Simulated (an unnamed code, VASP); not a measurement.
# Cross-check of CoSn between VASP and the unnamed code

Aim: how closely do two programs agree when they are given the same cell, functional and k mesh?

Calculated with the unnamed code; plane waves, with VASP 6.6.1 beside it; single point at PBE.

**1. The starting structure**

The structure is hexagonal, space group P6/mmm (No. 191). The conventional cell has a = 5.246 Å, b = 5.246 Å, c = 4.188 Å, α = 90.00°, β = 90.00°, γ = 120.00°. Nearest to Sn lie 6 Co at 2.62 Å. Nearest to Sn lie 6 Co at 2.58 Å. Nearest to Co lie 6 Sn at 2.58 to 2.62 Å and 4 Co at 2.62 Å. Farther neighbours are not listed.

Coordinates:

```cif
data_structure
_symmetry_space_group_name_H-M 'P 1'
_symmetry_Int_Tables_number 1
_cell_length_a 5.2460
_cell_length_b 5.2460
_cell_length_c 4.1876
_cell_angle_alpha 90.000
_cell_angle_beta 90.000
_cell_angle_gamma 120.000
_cell_volume 99.81
loop_
_atom_site_label
_atom_site_type_symbol
_atom_site_fract_x
_atom_site_fract_y
_atom_site_fract_z
_atom_site_occupancy
Sn1 Sn 0.00000 0.00000 0.00000 1
Sn2 Sn 0.33333 0.66667 0.50000 1
Sn3 Sn 0.66667 0.33333 0.50000 1
Co4 Co 0.50000 0.00000 0.00000 1
Co5 Co 0.50000 0.50000 0.00000 1
Co6 Co 0.00000 0.50000 0.00000 1
```

**2. VASP: single point, PBE**

A single point gives forces, pressure and levels at one fixed geometry, so differences don't come from the geometry; what else differs is listed under the comparison.

Lines of VASP's logs that name or quote its potential files are left out.

The input, INCAR:

```
SYSTEM = CoSn
PREC = Accurate
ENCUT = 400
EDIFF = 1E-06
NELM = 100
ISMEAR = -1
SIGMA = 0.05
LREAL = .FALSE.
ALGO = Normal
GGA = PE
NBANDS = 45
ISPIN = 2
MAGMOM = 0 0 0 2 2 2
LMAXMIX = 4
LORBIT = 11
LWAVE = .FALSE.
LCHARG = .FALSE.
KPAR = 2
ISIF = 2
```

The input, POSCAR:

```
CoSn
1.0
    5.2460399276      0.0000000000      0.0000000000
   -2.6230199638      4.5432038466      0.0000000000
    0.0000000000      0.0000000000      4.1875903000
Sn Co
3 3
Direct
    0.0000000000      0.0000000000      0.0000000000
    0.3333333333      0.6666666667      0.5000000000
    0.6666666667      0.3333333333      0.5000000000
    0.5000000000      0.0000000000      0.0000000000
    0.5000000000      0.5000000000      0.0000000000
    0.0000000000      0.5000000000      0.0000000000
```

The input, KPOINTS:

```
Automatic mesh
0
Gamma
6 6 7
0 0 0
```

The projector-augmented-wave data sets are Sn_d and Co (PBE family, release 64).

Run with:

```console
$ mpirun -np 2 vasp_std
```

Numbers of over 12 decimals in the logs are rounded to 6 here.

Output:

```text
[banner, memory and clock lines left out]
running    2 mpi-ranks, on    1 nodes
 distrk:  each k-point on    1 cores,    2 groups
 distr:  one band on    1 cores,    1 groups

 POSCAR found type information on POSCAR SnCo
 POSCAR found :  2 types and       6 ions
 LDA part: xc-table for (Slater+PW92), standard interpolation
 POSCAR, INCAR and KPOINTS ok, starting setup
 FFT: planning ... GRIDC
 FFT: planning ... GRID_SOFT
 FFT: planning ... GRID
 WAVECAR not read
 entering main loop
       N       E                     dE             d eps       ncg     rms          rms(c)
DAV:   1     0.640220807449E+03    0.64022E+03   -0.26492E+04  5093   0.210E+03
DAV:   2     0.630270312719E+02   -0.57719E+03   -0.55746E+03  5040   0.535E+02
DAV:   3    -0.302736824849E+02   -0.93301E+02   -0.90626E+02  5228   0.201E+02
DAV:   4    -0.347898679717E+02   -0.45162E+01   -0.44822E+01  5726   0.508E+01
DAV:   5    -0.349259234644E+02   -0.13606E+00   -0.13603E+00  6930   0.789E+00    0.169E+01
DAV:   6    -0.386096915016E+02   -0.36838E+01   -0.30777E+01  6054   0.557E+01    0.203E+01
DAV:   7    -0.332094408705E+02    0.54003E+01   -0.18383E+01  5837   0.427E+01    0.576E+00
DAV:   8    -0.332212169566E+02   -0.11776E-01   -0.17384E+00  5855   0.920E+00    0.252E+00
DAV:   9    -0.332069012617E+02    0.14316E-01   -0.26972E-01  5693   0.527E+00    0.117E+00
DAV:  10    -0.332069062552E+02   -0.49935E-05   -0.25518E-02  6049   0.157E+00    0.439E-01
DAV:  11    -0.332058729459E+02    0.10333E-02   -0.57382E-03  5654   0.659E-01    0.159E-01
DAV:  12    -0.332058856016E+02   -0.12656E-04   -0.72899E-04  5947   0.230E-01    0.733E-02
DAV:  13    -0.332058971411E+02   -0.11540E-04   -0.11015E-04  6101   0.998E-02    0.400E-02
DAV:  14    -0.332059017505E+02   -0.46094E-05   -0.28984E-05  6346   0.501E-02    0.130E-02
DAV:  15    -0.332059050520E+02   -0.33014E-05   -0.71085E-06  5326   0.242E-02    0.544E-03
DAV:  16    -0.332059056936E+02   -0.64164E-06   -0.87852E-07  3620   0.860E-03
   1 F= -.33205906E+02 E0= -.33196312E+02  d E =-.191867E-01  mag=    -0.0003
```

OUTCAR, selected parts (step 2):

```text
ion  position               nearest neighbor table
   1  0.000  0.000  0.000-   4 2.62   4 2.62   6 2.62   6 2.62   5 2.62   5 2.62   3 3.68   3 3.68
                             2 3.68   2 3.68   2 3.68   3 3.68   2 3.68   3 3.68   2 3.68   3 3.68
   2  0.333  0.667  0.500-   6 2.58   6 2.58   4 2.58   4 2.58   5 2.58   5 2.58   3 3.03   3 3.03
                             3 3.03   1 3.68   1 3.68   1 3.68   1 3.68   1 3.68   1 3.68
   3  0.667  0.333  0.500-   6 2.58   6 2.58   4 2.58   4 2.58   5 2.58   5 2.58   2 3.03   2 3.03
                             2 3.03   1 3.68   1 3.68   1 3.68   1 3.68   1 3.68   1 3.68
   4  0.500  0.000  0.000-   2 2.58   3 2.58   2 2.58   3 2.58   1 2.62   1 2.62   6 2.62   5 2.62
                             5 2.62   6 2.62
   5  0.500  0.500  0.000-   2 2.58   3 2.58   2 2.58   3 2.58   6 2.62   6 2.62   1 2.62   4 2.62
                             4 2.62   1 2.62
   6  0.000  0.500  0.000-   2 2.58   3 2.58   2 2.58   3 2.58   5 2.62   5 2.62   1 2.62   1 2.62
                             4 2.62   4 2.62

  LATTYP: Found a hexagonal cell.
 ALAT       =     5.2460399276
 C/A-ratio  =     0.7982383584

 Subroutine GETGRP returns: Found 24 space group operations
 (whereof 24 operations were pure point group operations)

The static configuration has the point symmetry D_6h.

 Found     28 irreducible k-points:

   k-points           NKPTS =     28   k-points in BZ     NKDIM =     28   number of bands    NBANDS=     45

   dimension x,y,z NGX =    36 NGY =   36 NGZ =   28
   dimension x,y,z NGXF=    72 NGYF=   72 NGZF=   56

   ENCUT  =  400.0 eV  29.40 Ry    5.42 a.u.   8.55  8.55  6.83*2*pi/ulx,y,z

   NELECT =      69.0000    total number of electrons

 k-points in reciprocal lattice and weights: Automatic mesh
   0.00000000  0.00000000  0.00000000       0.004
   0.16666667  0.00000000  0.00000000       0.024
   0.33333333  0.00000000  0.00000000       0.024
   0.50000000  0.00000000  0.00000000       0.012
   0.16666667  0.16666667  0.00000000       0.024
   0.33333333  0.16666667  0.00000000       0.048
   0.33333333  0.33333333  0.00000000       0.008
   0.00000000  0.00000000  0.14285714       0.008
   0.16666667  0.00000000  0.14285714       0.048
[...]
0.33333333  0.16666667  0.42857143       0.095
   0.33333333  0.33333333  0.42857143       0.016

 average (electrostatic) potential at core
       1 -96.7881       2 -96.6937       3 -96.6937       4 -77.8459       5 -77.8459
       6 -77.8459

 E-fermi :  10.2201

 spin component 1
 k-point     1 :       0.0000    0.0000    0.0000
  band No.  band energies     occupation
    ...
     30       9.7168      0.99996
     31       9.7294      0.99995
     32       9.7294      0.99995
     33       9.7575      0.99990
     34       9.7575      0.99990
     35      10.6692      0.00013
     36      10.8133      0.00001
     37      11.5517      0.00000
     38      11.5517      0.00000
     39      13.1527      0.00000
    ...

 k-point     2 :       0.1667    0.0000    0.0000
  band No.  band energies     occupation
    ...
     30       9.6395      0.99999
     31       9.7168      0.99996
     32       9.7498      0.99992
     33       9.8150      0.99970
     34       9.9448      0.99596
     35      10.6865      0.00009
     36      11.1566      0.00000
     37      11.6912      0.00000
     38      11.9327      0.00000
     39      13.3689      0.00000
    ...

 k-point     3 :       0.3333    0.0000    0.0000
  band No.  band energies     occupation
    ...
     29       8.8154      1.00000
     30       9.4213      1.00000
     31       9.6029      1.00000
     32       9.7472      0.99992
     33       9.8224      0.99965
     34      10.5245      0.00227
     35      10.8227      0.00001
     36      11.5447      0.00000
     37      12.4013      0.00000
     38      12.9207      0.00000
    ...

 k-point     4 :       0.5000    0.0000    0.0000
  band No.  band energies     occupation
    ...
     29       9.0050      1.00000
     30       9.2141      1.00000
     31       9.5235      1.00000
     32       9.7393      0.99993
     33       9.7467      0.99992
     34      10.8888      0.00000
     35      11.1986      0.00000
     36      11.8851      0.00000
     37      11.9989      0.00000
     38      12.7598      0.00000
    ...

 k-point     5 :       0.1667    0.1667    0.0000
  band No.  band energies     occupation
    ...
     29       8.7579      1.00000
     30       9.5299      1.00000
     31       9.6294      0.99999
     32       9.6902      0.99998
     33       9.8721      0.99905
     34      10.3518      0.06701
     35      10.7610      0.00002
     36      11.2381      0.00000
     37      12.4210      0.00000
     38      12.7732      0.00000
    ...

 k-point     6 :       0.3333    0.1667    0.0000
  band No.  band energies     occupation
    ...
     29       8.9750      1.00000
     30       9.3104      1.00000
     31       9.4058      1.00000
     32       9.6557      0.99999
     33       9.9020      0.99828
     34      10.9313      0.00000
     35      11.1260      0.00000
     36      11.4335      0.00000
     37      12.4773      0.00000
     38      12.6689      0.00000
    ...

  Total        2.2837759      2.2837759      2.3667971      0.0000000      0.0000000      0.0000000
  in kB       36.6611483     36.6611483     37.9938767      0.0000000      0.0000000      0.0000000
  external PRESSURE =      37.1053911 kB  Pullay stress =       0.0000000 kB

  energy-cutoff  :      400.00
  volume of cell :       99.81
      direct lattice vectors                 reciprocal lattice vectors
     5.246039928  0.000000000  0.000000000     0.190619975  0.110054494  0.000000000
    -2.623019964  4.543203847  0.000000000     0.000000000  0.220108988  0.000000000
     0.000000000  0.000000000  4.187590300     0.000000000  0.000000000  0.238800821

 POSITION                                       TOTAL-FORCE (eV/Angst)
 -----------------------------------------------------------------------------------
      0.00000      0.00000      0.00000        -0.000000      0.000000      0.000000
     -0.00000      3.02880      2.09380         0.000000     -0.000000      0.000000
      2.62302      1.51440      2.09380        -0.000000      0.000000     -0.000000
      2.62302      0.00000      0.00000        -0.000000      0.000000      0.000000
      1.31151      2.27160      0.00000        -0.000000      0.000000      0.000000
     -1.31151      2.27160      0.00000        -0.000000      0.000000      0.000000
 -----------------------------------------------------------------------------------
    total drift:                                0.000000      0.000000     -0.000000

  FREE ENERGIE OF THE ION-ELECTRON SYSTEM (eV)
  ---------------------------------------------------
  free  energy   TOTEN  =       -33.2059056936 eV

  energy  without entropy=      -33.1867189963  energy(sigma->0) =      -33.19631234

 total charge
# of ion       s       p       d       tot
------------------------------------------
    1        1.160   1.122  10.043  12.325
    2        1.131   1.270  10.075  12.476
    3        1.131   1.270  10.075  12.476
    4        0.405   0.473   7.483   8.361
    5        0.405   0.473   7.483   8.361
    6        0.405   0.473   7.483   8.361
--------------------------------------------------
tot          4.637   5.082  52.641  62.361

 magnetization (x)
# of ion       s       p       d       tot
------------------------------------------
    1       -0.000  -0.000   0.000  -0.000
    2        0.000  -0.000  -0.000  -0.000
    3        0.000  -0.000  -0.000  -0.000
    4        0.000   0.000  -0.000  -0.000
    5        0.000   0.000  -0.000  -0.000
    6        0.000   0.000  -0.000  -0.000
--------------------------------------------------
tot          0.000  -0.000  -0.000  -0.000

[... 6 further parts left out ...]
```

The moments of VASP's start collapse, so its state is non-magnetic. LASPH is off, so gradient terms of the non-spherical density inside the spheres are left out; for open d or f shells this can shift gaps and moments. At this level the cell is under a pressure of 3.7 GPa, so at these settings it is away from equilibrium.

(Continued in part 2 of 2.)

[Lines on the potential files, build, host, timing and source positions are cut from VASP's logs without a mark.]

[Logs are printed without paths, hosts, clocks, repeated set-up lines and the standing remarks that a program may print on its own settings, such as how far it seeks lower states.]

[Hosts, paths, dates, database ids (printed as entryN), source tags and the programs' standing remarks are cut or masked in the printed files.]
